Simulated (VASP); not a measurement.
**ScZn: single point with PBEsol**

Crystal: ScZn.

```
Sc Zn
1.0
     3.35000    0.03350    0.03350
     0.03350    3.35000    0.03350
     0.03350    0.03350    3.35000
Sc Zn
1 1
Direct
  0.00000 0.00000 0.00000
  0.50000 0.50000 0.50000
```

This cell differs from its parent crystal: equal xy, yz and zx shear strains of +2 %.

| Item | Value |
| --- | --- |
| Program | VASP 6.6.1 |
| Task | single point |
| Functional | PBEsol |
| Potentials or basis | VASP PAW PBE potentials, release 64 (Sc_sv, Zn) |
| Cutoff | 520 eV |
| k mesh | 10 × 10 × 10 |
| Occupations | fermi-dirac, width 0.03 eV |
| Spin | no spin polarisation |
| Dipole correction | no |
| Further INCAR settings | ALGO = Normal; EDIFF = 1e-06; NBANDS = 18 |

```json
{
 "Pressure": "-3.0 GPa"
}
```

Stress tensor (GPa, compression positive):
```
-3.01 -1.27 -1.27
-1.27 -3.01 -1.27
-1.27 -1.27 -3.01
```

Levels at points of the mesh, in eV from the Fermi level:
```
           k point  band 9  band 10  band 11  band 12  band 13  band 14  band 15  band 16
(0.00, 0.00, 0.00)   -6.86    -6.83     0.07     0.07     2.88     2.88     2.91     5.36
(0.50, 0.00, 0.00)   -6.82    -4.42    -3.62     0.35     1.15     1.26     2.92     3.87
(0.50, 0.50, 0.00)   -6.68    -3.56    -0.71    -0.50     0.22     2.08     2.11     3.61
(0.50, 0.50, 0.50)   -6.67    -1.75    -1.64    -1.64     0.73     3.67     3.67     4.71
```

Run time: 64 s on 1 thread of Intel Xeon 6975P-C (shared host), peak memory 0.22 GiB.

Caveat: the cell differs from its parent crystal (equal xy, yz and zx shear strains of +2 %); the PAW data sets were made with another functional, which shifts forces and pressure a little.
